The largest disagreement is in the A$_{1g}$ Raman line of MoS$_2$, the out-of-plane sulfur vibration, which both calculations place more than 1 % too high. The in-plane E$_{2g}$ line comes closer. The measurements, from "Growth of epitaxial ReS2 thin film by pulsed laser deposition" (2018, arXiv:1810.09738), were made at room temperature on a 20 nm MoS$_2$ template between sapphire and the deposited film.

| quantity | unit | measured | PBE+D3(BJ): value, miss | r2SCAN: value, miss |
| --- | --- | --- | --- | --- |
| E2g in-plane Mo–S Raman mode | cm⁻¹ | 378.8 | 380.0, +1.2 (+0.3 %) | 381.8, +3.0 (+0.8 %) |
| A1g out-of-plane S Raman mode | cm⁻¹ | 405.8 | 410.3, +4.5 (+1.1 %) | 410.6, +4.8 (+1.2 %) |
| CPU time of the runs behind the values | min |  | 84 (Xeon 8259CL) | 180 (Xeon 6975P) |

Both levels were run with VASP 6.6.1 on a relaxed, perfect 2H crystal. PBE+D3(BJ) adds pairwise dispersion to hold the layers together. r2SCAN should describe the bonds within a layer well, but lacks long-range dispersion. For six atoms, either phonon run takes one to three CPU hours. LDA, plain PBE and rev-vdW-DF2 phonons were planned but not finished in time, so the effects of functional and dispersion cannot be separated. The r2SCAN run relaxes the cell (`ISIF = 3`), then displaces the atoms (`IBRION = 6`).

The input:

```
=== INCAR.step1 ===
  PREC = Accurate
  ENCUT = 600
  EDIFF = 1E-8
  ISMEAR = 0
  SIGMA = 0.03
  LREAL = False
  LASPH = True
  NELM = 80
  ALGO = Normal
  ISIF = 3
  LWAVE = False
  LCHARG = False
  METAGGA = R2SCAN
  LMIXTAU = True
  KPAR = 2
  IBRION = 2
  NSW = 40
  EDIFFG = -0.002
=== INCAR.step2 ===
  PREC = Accurate
  ENCUT = 600
  EDIFF = 1E-8
  ISMEAR = 0
  SIGMA = 0.03
  LREAL = False
  LASPH = True
  NELM = 80
  ALGO = Normal
  ISIF = 2
  LWAVE = False
  LCHARG = False
  METAGGA = R2SCAN
  LMIXTAU = True
  KPAR = 2
  IBRION = 6
  NFREE = 2
  POTIM = 0.015
  NSW = 1
=== KPOINTS ===
Automatic mesh
0
Gamma
  12 12 3
=== POSCAR at the start ===
MoS2
1.0
    3.1853172828      0.0000000000      0.0000000000
   -1.5926586414      2.7585656860      0.0000000000
    0.0000000000      0.0000000000     12.9642686655
  Mo              S
     2     4
Direct
     0.3333333332999970    0.6666666667000030    0.2500000000000000
     0.6666666667000030    0.3333333332999970    0.7500000000000000
     0.3333333332999970    0.6666666667000030    0.6302507160050510
     0.6666666667000030    0.3333333332999970    0.1302507160050510
     0.3333333332999970    0.6666666667000030    0.8697492839949490
     0.6666666667000030    0.3333333332999970    0.3697492839949490
=== PAW datasets ===
Mo_sv S (PBE set)
[the cell comes from an earlier relaxation]
```

Command:

```
cp INCAR.step1 INCAR
mpirun -np 2 vasp_std > vasp.out
cp CONTCAR POSCAR
cp INCAR.step2 INCAR
mpirun -np 2 vasp_std > vasp.out
```

What it prints ([...] marks what is left out):

```
--- OSZICAR ---
[last line of the first step]
   1 F= -.90083331E+02 E0= -.90083331E+02  d E =-.900833E+02
--- OUTCAR ---
 The point group associated with its full space group is D_6h.
 Subroutine INISYM returns: Found 24 space group operations
 Found     38 irreducible k-points:
[...]
   1 f  =   14.086029 THz    88.505133 2PiTHz  469.859367 cm-1    58.255111 meV
   2 f  =   14.032873 THz    88.171140 2PiTHz  468.086251 cm-1    58.035272 meV
   3 f  =   12.309793 THz    77.344713 2PiTHz  410.610509 cm-1    50.909192 meV
   4 f  =   12.245749 THz    76.942312 2PiTHz  408.474229 cm-1    50.644327 meV
   5 f  =   11.445411 THz    71.913638 2PiTHz  381.777817 cm-1    47.334395 meV
   6 f  =   11.445411 THz    71.913638 2PiTHz  381.777817 cm-1    47.334395 meV
   7 f  =   11.443230 THz    71.899937 2PiTHz  381.705079 cm-1    47.325377 meV
   8 f  =   11.443230 THz    71.899937 2PiTHz  381.705079 cm-1    47.325377 meV
   9 f  =    8.512706 THz    53.486912 2PiTHz  283.953321 cm-1    35.205709 meV
  10 f  =    8.512706 THz    53.486912 2PiTHz  283.953321 cm-1    35.205709 meV
  11 f  =    8.478921 THz    53.274634 2PiTHz  282.826374 cm-1    35.065985 meV
  12 f  =    8.478921 THz    53.274634 2PiTHz  282.826374 cm-1    35.065985 meV
  13 f  =    1.043807 THz     6.558431 2PiTHz   34.817644 cm-1     4.316836 meV
  14 f  =    0.645902 THz     4.058320 2PiTHz   21.544962 cm-1     2.671234 meV
  15 f  =    0.645902 THz     4.058320 2PiTHz   21.544962 cm-1     2.671234 meV
  16 f/i=    0.000053 THz     0.000331 2PiTHz    0.001757 cm-1     0.000218 meV
  17 f/i=    0.000053 THz     0.000331 2PiTHz    0.001757 cm-1     0.000218 meV
  18 f/i=    0.000332 THz     0.002084 2PiTHz    0.011063 cm-1     0.001372 meV
```

The run used 1.5 h of wall time (3.1 h of CPU time) on 2 MPI ranks of Intel Xeon 6975P-C (Granite Rapids), shared host; peak memory 1.3 GiB.

A$_{1g}$ is mode 3 in the output and E$_{2g}$ is the pair 5 and 6. The three acoustic modes vanish to about 0.01 cm⁻¹, which gives no sign of numerical noise large enough to matter. r2SCAN has no linear-response run, but these two modes carry no dipole and need no correction for long-range electric fields.

The model has static nuclei and harmonic forces. By a recalled rule of thumb, not computed for this crystal, temperature and zero-point motion lower optical modes by 1 to 3 %, which here would be about 4 cm⁻¹ or more. That could absorb the whole A$_{1g}$ miss, but even the smallest such shift would leave E$_{2g}$ too low, by about 3 cm⁻¹ in PBE+D3(BJ) and 1 cm⁻¹ in r2SCAN. The close E$_{2g}$ value of PBE+D3(BJ) may therefore owe something to the omission, whereas the smallest shift would improve that of r2SCAN. Errors of the relaxed cells enter too: against 3.169 Å in the database start cell, $a$ is 3.149 Å in PBE+D3(BJ), which should raise E$_{2g}$, and 3.185 Å in r2SCAN, which should lower it.

The near-identical A$_{1g}$ values also hide a difference. The silent B$_{2u}$ mode is the same sulfur motion with neighbouring layers in opposite phase, so its distance from A$_{1g}$ reflects the coupling between layers. That distance is 9.0 cm⁻¹ in PBE+D3(BJ) and 2.1 cm⁻¹ in r2SCAN. Theory suggests that closer layers would raise r2SCAN's A$_{1g}$, away from experiment, while a wider spacing would lower that of PBE+D3(BJ).

On the experimental side, the paper's wording attaches both mode names to 378.8 cm⁻¹, but the only computed Raman mode nearby is E$_{2g}$. The paper states no uncertainty or calibration for the line positions. A constant calibration error cannot be the whole cause, however: the two lines are 27.0 cm⁻¹ apart in the measurement, 30.3 in PBE+D3(BJ) and 28.8 in r2SCAN. The paper also assigns a line at 407.3 cm⁻¹ to ReS$_2$. If the two lines merged, the true A$_{1g}$ would lie lower still and the miss would grow; if their assignments were exchanged, it would shrink to about 3 cm⁻¹. The paper's sample grown at 400 °C on the template shows no ReS$_2$ lines, so its spectrum could help to decide, but the paper does not say which film the quoted MoS$_2$ positions come from.

Bulk MoS$_2$ usually shows these lines near 383 and 408 cm⁻¹ (recalled values), so the template's are low by about 4 and 2. In-plane tension or defects might be responsible, though nothing here proves either. From memory, sapphire and ReS$_2$ each have a Raman line very close to the measured E$_{2g}$ position, so that value, and with it the measured separation of the two lines, may also be pulled by a neighbour. Against the bulk values E$_{2g}$ is slightly underestimated at both levels, and A$_{1g}$ remains 2 to 3 cm⁻¹ too high.

The setting most likely to matter for the layer spacing is the dispersion term, absent beside `METAGGA = R2SCAN`, though the two levels differ in more than dispersion. Against the database start cell, whose $c$ is 12.32 Å, r2SCAN relaxes to 12.96 Å and PBE+D3(BJ) to 12.09 Å. The shear mode between layers falls from 35.92 cm⁻¹ with PBE+D3(BJ) to 21.54 cm⁻¹ with r2SCAN, while A$_{1g}$ differs by only 0.3 cm⁻¹. The two tabulated lines alone would not have revealed that r2SCAN leaves the layers too far apart.
